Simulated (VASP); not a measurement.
# K2MnF6 (Fm-3m) in VASP: single point with PBEsol+U

Aim: the single point of K2MnF6 with PBEsol+U.

Program: VASP 6.6.1. These are calculated values, not measurements. Logs are shortened: lines on timing, memory, paths and dates and some standing lists are left out, and cuts for length are marked.

**1. The cell of the first run**

Symmetry: Fm-3m, No. 225, cubic system. Conventional cell: a = 8.069 Å, b = 8.069 Å, c = 8.069 Å, α = 90.00°, β = 90.00°, γ = 90.00°. F (site symmetry 4mm) has 1 Mn at 1.81 Å within 2.4 Å. Within 3.8 Å of K (site symmetry -43m) lie 12 F at 2.86 Å and 4 Mn at 3.49 Å. Mn (site symmetry m-3m) has 6 F at 1.81 Å within 2.4 Å.

**2. Single point, PBEsol+U, collinear spin, ferromagnetic start**

File INCAR:

```
  PREC = Accurate
  ENCUT = 600
  EDIFF = 1E-6
  ISMEAR = 0
  SIGMA = 0.05
  LREAL = F
  LASPH = T
  NELM = 200
  ALGO = Normal
  ISIF = 2
  LWAVE = F
  LCHARG = F
  ISPIN = 2
  MAGMOM = 0 0 0 0 0 0 0 0 0.75
  LORBIT = 11
  NUPDOWN = 0.75
  LMAXMIX = 4
  LDAU = T
  LDAUTYPE = 2
  LDAUL = -1 -1 2
  LDAUU = 0 0 1
  LDAUJ = 0 0 0
  LDAUPRINT = 1
  GGA = PS
  NBANDS = 50
  GGA_COMPAT = F
```

File KPOINTS:

```
Automatic mesh
0
Gamma
  4 4 4
```

File POSCAR:

```
K2MnF6
1.0
    0.0000000000      4.0345947300      4.0345947300
    4.0345947300      0.0000000000      4.0345947300
    4.0345947300      4.0345947300      0.0000000000
F K Mn
6 2 1
Direct
    0.7753320000      0.7753320000      0.2246680000
    0.7753320000      0.2246680000      0.7753320000
    0.2246680000      0.7753320000      0.2246680000
    0.2246680000      0.2246680000      0.7753320000
    0.2246680000      0.7753320000      0.7753320000
    0.7753320000      0.2246680000      0.2246680000
    0.2500000000      0.2500000000      0.2500000000
    0.7500000000      0.7500000000      0.7500000000
    0.0000000000      0.0000000000      0.0000000000
```

Potentials or basis: VASP PAW PBE potentials, release 64 (F, K_sv, Mn_pv).

Run with:

```console
$ cat potpaw_PBE.64/F/POTCAR potpaw_PBE.64/K_sv/POTCAR potpaw_PBE.64/Mn_pv/POTCAR > POTCAR
$ mpirun -np 1 vasp_std > vasp.out
```

OUTCAR:

```text
PREC = Accurate
   ENCUT = 600
   EDIFF = 1E-6
   ISMEAR = 0
   LREAL = F
   LASPH = T
   NELM = 200
   ISIF = 2
   ISPIN = 2
   LORBIT = 11
   NUPDOWN = 0.75
   GGA = PS

 ion  position               nearest neighbor table
   1  0.775  0.775  0.225-   9 1.81
   2  0.775  0.225  0.775-   9 1.81
   3  0.225  0.775  0.225-   9 1.81
   4  0.225  0.225  0.775-   9 1.81
   5  0.225  0.775  0.775-   9 1.81
   6  0.775  0.225  0.225-   9 1.81
   7  0.250  0.250  0.250-
   8  0.750  0.750  0.750-
   9  0.000  0.000  0.000-   1 1.81   2 1.81   3 1.81   4 1.81   5 1.81   6 1.81

  LATTYP: Found a face centered cubic cell.
 ALAT       =     8.0691894600

  Lattice vectors:

 A1 = (   0.0000000000,   4.0345947300,   4.0345947300)
 A2 = (   4.0345947300,   0.0000000000,   4.0345947300)
 A3 = (   4.0345947300,   4.0345947300,   0.0000000000)

Analysis of symmetry for initial positions (statically):
=====================================================================
 Subroutine PRICEL returns:
 Original cell was already a primitive cell.

 Routine SETGRP: Setting up the symmetry group for a
 face centered cubic supercell.

 Subroutine GETGRP returns: Found 48 space group operations
 (whereof 48 operations were pure point group operations)
 out of a pool of 48 trial point group operations.

The static configuration has the point symmetry O_h .

Analysis of symmetry for dynamics (positions and initial velocities):
=====================================================================
 Subroutine PRICEL returns:
 Original cell was already a primitive cell.

 Routine SETGRP: Setting up the symmetry group for a
 face centered cubic supercell.

 Subroutine GETGRP returns: Found 48 space group operations
 (whereof 48 operations were pure point group operations)
 out of a pool of 48 trial point group operations.

The dynamic configuration has the point symmetry O_h .

Analysis of structural, dynamic, and magnetic symmetry:
=====================================================================
 Subroutine PRICEL returns:
 Original cell was already a primitive cell.

 Routine SETGRP: Setting up the symmetry group for a
 face centered cubic supercell.

 Subroutine GETGRP returns: Found 48 space group operations
 (whereof 48 operations were pure point group operations)
 out of a pool of 48 trial point group operations.

The overall configuration has the point symmetry O_h .

 Subroutine INISYM returns: Found 48 space group operations
 (whereof 48 operations are pure point group operations),
 and found     1 'primitive' translations

----------------------------------------------------------------------------------------

                                     Primitive cell

  volume of cell :     131.3499

  direct lattice vectors                    reciprocal lattice vectors
     0.000000000  4.034594730  4.034594730    -0.123928184  0.123928184  0.123928184
     4.034594730  0.000000000  4.034594730     0.123928184 -0.123928184  0.123928184
     4.034594730  4.034594730  0.000000000     0.123928184  0.123928184 -0.123928184

  length of vectors
     5.705778586  5.705778586  5.705778586     0.214649912  0.214649912  0.214649912

  position of ions in fractional coordinates (direct lattice)
     0.775332000  0.775332000  0.224668000
     0.775332000  0.224668000  0.775332000
     0.224668000  0.775332000  0.224668000
     0.224668000  0.224668000  0.775332000
     0.224668000  0.775332000  0.775332000
     0.775332000  0.224668000  0.224668000
     0.250000000  0.250000000  0.250000000
     0.750000000  0.750000000  0.750000000
     0.000000000  0.000000000  0.000000000
[... 97 lines left out ...]
   LHFCALC =     F    Hartree Fock is set to
   AEXX    =    0.0000 exact exchange contribution
   IVDW    =     0    specifies the selected vdW correction
   LEPSILON=     F    determine dielectric tensor
   LRPA    =     F    only Hartree local field effects (RPA)
 spin polarized calculation
 Gauss-broadening in eV      SIGMA  =   0.05
  energy-cutoff  :      600.00
  volume of cell :      131.35
 maximum number of plane-waves:      4398
 NGX is ok and might be reduce to    48
   NGX = 23   NGY = 23   NGZ = 23

atom =   9  type =  3  l = 2

 onsite density matrix

spin component  1

  0.6940 -0.0000 -0.0000  0.0000 -0.0000
 -0.0000  0.6940  0.0000  0.0000 -0.0000
 -0.0000  0.0000  0.3889 -0.0000  0.0000
  0.0000  0.0000 -0.0000  0.6940  0.0000
 -0.0000 -0.0000  0.0000  0.0000  0.3889

spin component  2

  0.4723  0.0000  0.0000 -0.0000  0.0000
  0.0000  0.4723 -0.0000 -0.0000  0.0000
  0.0000 -0.0000  0.3636  0.0000  0.0000
 -0.0000 -0.0000  0.0000  0.4723  0.0000
  0.0000  0.0000  0.0000  0.0000  0.3636

 occupancies and eigenvectors

  o =  0.3636  v =  0.0000  0.0000  0.0000  0.0000  0.0000  0.0000 -0.0000  0.9993  0.0000 -0.0363      0.0000  0.0000  0.0000  0.0000  0.0000  0.0000  0.0000  0.0000  0.0000  0.0000
  o =  0.3636  v =  0.0000  0.0000  0.0000  0.0000  0.0000  0.0000 -0.0000  0.0363 -0.0000  0.9993      0.0000  0.0000  0.0000  0.0000  0.0000  0.0000  0.0000  0.0000  0.0000  0.0000
  o =  0.3889  v =  0.0000  0.0000 -0.2430  0.0000  0.9700  0.0000  0.0000  0.0000  0.0000  0.0000      0.0000  0.0000  0.0000  0.0000  0.0000  0.0000  0.0000  0.0000  0.0000  0.0000
  o =  0.3889  v =  0.0000  0.0000 -0.9700 -0.0000 -0.2430  0.0000  0.0000  0.0000  0.0000  0.0000      0.0000  0.0000  0.0000  0.0000  0.0000  0.0000  0.0000  0.0000  0.0000  0.0000
  o =  0.4723  v =  0.0000  0.0000  0.0000  0.0000  0.0000  1.0000  0.0000  0.0000  0.0000  0.0000      0.0000  0.0000  0.0000  0.0000  0.0000  0.0000  0.0000  0.0000  0.0000  0.0000
  o =  0.4723  v =  0.0000  0.0000  0.0000  0.0000  0.0000  0.0000 -0.1695  0.0000 -0.9855 -0.0000      0.0000  0.0000  0.0000  0.0000  0.0000  0.0000  0.0000  0.0000  0.0000  0.0000
  o =  0.4723  v =  0.0000  0.0000  0.0000  0.0000  0.0000  0.0000  0.9855  0.0000 -0.1695  0.0000      0.0000  0.0000  0.0000  0.0000  0.0000  0.0000  0.0000  0.0000  0.0000  0.0000
  o =  0.6940  v =  1.0000  0.0000  0.0000  0.0000  0.0000  0.0000  0.0000  0.0000  0.0000  0.0000      0.0000  0.0000  0.0000  0.0000  0.0000  0.0000  0.0000  0.0000  0.0000  0.0000
  o =  0.6940  v =  0.0000  0.9935  0.0000  0.1136 -0.0000  0.0000  0.0000  0.0000  0.0000  0.0000      0.0000  0.0000  0.0000  0.0000  0.0000  0.0000  0.0000  0.0000  0.0000  0.0000
  o =  0.6940  v =  0.0000 -0.1136 -0.0000  0.9935 -0.0000  0.0000  0.0000  0.0000  0.0000  0.0000      0.0000  0.0000  0.0000  0.0000  0.0000  0.0000  0.0000  0.0000  0.0000  0.0000

 number of electron      73.0000023 magnetization       0.7499999

 Free energy of the ion-electron system (eV)
  ---------------------------------------------------
  ext. energy  EPLUGINS =         0.00000000
  ---------------------------------------------------
  free energy    TOTEN  =       -44.98717363 eV

  energy without entropy =      -44.94005060  energy(sigma->0) =      -44.96361211

 E-fermi :   0.2371     XC(G=0):  -9.3404

 val. band max:        0.2347460858   @ k =   0.2500   0.0000   0.0000
 cond. band min:      -0.5834703159   @ k =   0.5000   0.2500   0.0000
 fundamental gap:     -0.8182164017
 Fermi energy:        -0.6011658632

 spin component 1

 k-point     1 :       0.0000    0.0000    0.0000
  band No.  band energies     occupation
      1     -49.7116      1.00000
      2     -49.7116      1.00000
      3     -49.7116      1.00000
      4     -27.9996      1.00000
      5     -27.9459      1.00000
      6     -23.1364      1.00000
[... 397 lines left out ...]
     47      10.2135      0.00000
     48      10.2174      0.00000
 Fermi energy:         0.2370542485

 spin component 2

 k-point     1 :       0.0000    0.0000    0.0000
  band No.  band energies     occupation
      1     -48.9279      1.00000
      2     -48.9279      1.00000
      3     -48.9279      1.00000
      4     -27.9993      1.00000
      5     -27.9457      1.00000
      6     -23.1266      1.00000
[... 397 lines left out ...]
     47      10.2154      0.00000
     48      10.2270      0.00000
 [bands above 48 left out]

------------------------ aborting loop because EDIFF is reached ----------------------------------------

  FORCE on cell =-STRESS in cart. coord.  units (eV):
  Direction    XX          YY          ZZ          XY          YZ          ZX
  --------------------------------------------------------------------------------------
  -------------------------------------------------------------------------------------
  Total        0.0590315      0.0590315      0.0590315      0.0000000      0.0000000     -0.0000000
  in kB        0.7200532      0.7200532      0.7200532      0.0000000      0.0000000     -0.0000000
  external PRESSURE =       0.7200532 kB  Pullay stress =       0.0000000 kB

 VOLUME and BASIS-vectors are now :
 -----------------------------------------------------------------------------
  energy-cutoff  :      600.00
  volume of cell :      131.35
      direct lattice vectors                 reciprocal lattice vectors
     0.000000000  4.034594730  4.034594730    -0.123928184  0.123928184  0.123928184
     4.034594730  0.000000000  4.034594730     0.123928184 -0.123928184  0.123928184
     4.034594730  4.034594730  0.000000000     0.123928184  0.123928184 -0.123928184

 POSITION                                       TOTAL-FORCE (eV/Angst)
 -----------------------------------------------------------------------------------
      4.03459      4.03459      6.25630         0.000000      0.000000      0.046752
      4.03459      6.25630      4.03459         0.000000      0.046752      0.000000
      4.03459      1.81289      4.03459         0.000000     -0.046752      0.000000
      4.03459      4.03459      1.81289         0.000000      0.000000     -0.046752
      6.25630      4.03459      4.03459         0.046752      0.000000      0.000000
      1.81289      4.03459      4.03459        -0.046752      0.000000      0.000000
      2.01730      2.01730      2.01730        -0.000000     -0.000000      0.000000
      6.05189      6.05189      6.05189         0.000000      0.000000      0.000000
      0.00000      0.00000      0.00000         0.000000      0.000000      0.000000
 -----------------------------------------------------------------------------------
    total drift:                               -0.000000     -0.000000      0.000000

  FREE ENERGIE OF THE ION-ELECTRON SYSTEM (eV)
  ---------------------------------------------------
  free  energy   TOTEN  =       -44.9871736259 eV

  energy  without entropy=      -44.9400506038  energy(sigma->0) =      -44.96361211

 total charge

# of ion       s       p       d       tot
------------------------------------------
    1        1.735   4.322   0.000   6.057
    2        1.735   4.322   0.000   6.057
    3        1.735   4.322   0.000   6.057
    4        1.735   4.322   0.000   6.057
    5        1.735   4.322   0.000   6.057
    6        1.735   4.322   0.000   6.057
    7        1.952   5.575   0.020   7.546
    8        1.952   5.575   0.020   7.546
    9        0.362   6.502   4.965  11.830
--------------------------------------------------
tot         14.677  43.582   5.006  63.265

 magnetization (x)

# of ion       s       p       d       tot
------------------------------------------
    1        0.000   0.002   0.000   0.002
    2        0.000   0.002   0.000   0.002
    3        0.000   0.002   0.000   0.002
    4        0.000   0.002   0.000   0.002
    5        0.000   0.002   0.000   0.002
    6        0.000   0.002   0.000   0.002
    7        0.000   0.000   0.000   0.000
    8        0.000   0.000   0.000   0.000
    9        0.003   0.006   0.715   0.723
--------------------------------------------------
tot          0.003   0.015   0.715   0.733
```

Run time: 5.4 min. Hardware: 1 thread of Intel Xeon 8259CL, shared host; peak memory 0.45 GiB.

What came out:

- Free energy: -44.9872 eV
- Pressure: 0.1 GPa
- Largest force: 0.047 eV/Å
- Net moment: 0.75 μB per cell
- Site moments: F +0.00; K +0.00; Mn +0.72 μB
- Valence electrons inside the program's atomic spheres: F 6.06; K 7.55; Mn 11.83

Forces on the atoms (eV/Å):
```
F    0.000  0.000  0.047
F    0.000  0.047  0.000
F    0.000 -0.047  0.000
F    0.000  0.000 -0.047
F    0.047  0.000  0.000
F   -0.047  0.000  0.000
K    0.000  0.000  0.000
K    0.000  0.000  0.000
Mn   0.000  0.000  0.000
```

Eigenvalues of the final occupation matrices:
```
    site  spin  trace               eigenvalues
site 9 d     1   2.86  0.39 0.39 0.69 0.69 0.69
site 9 d     2   2.14  0.36 0.36 0.47 0.47 0.47
```

Caveat: the PAW data sets were made with another functional, which shifts forces and pressure a little; the total moment is fixed, so each spin has its own Fermi level and the state may be an excited one; a cell with one magnetic atom can't hold antiferromagnetic order, which such compounds often take. The state reached can hang on the start; a lower one may exist.
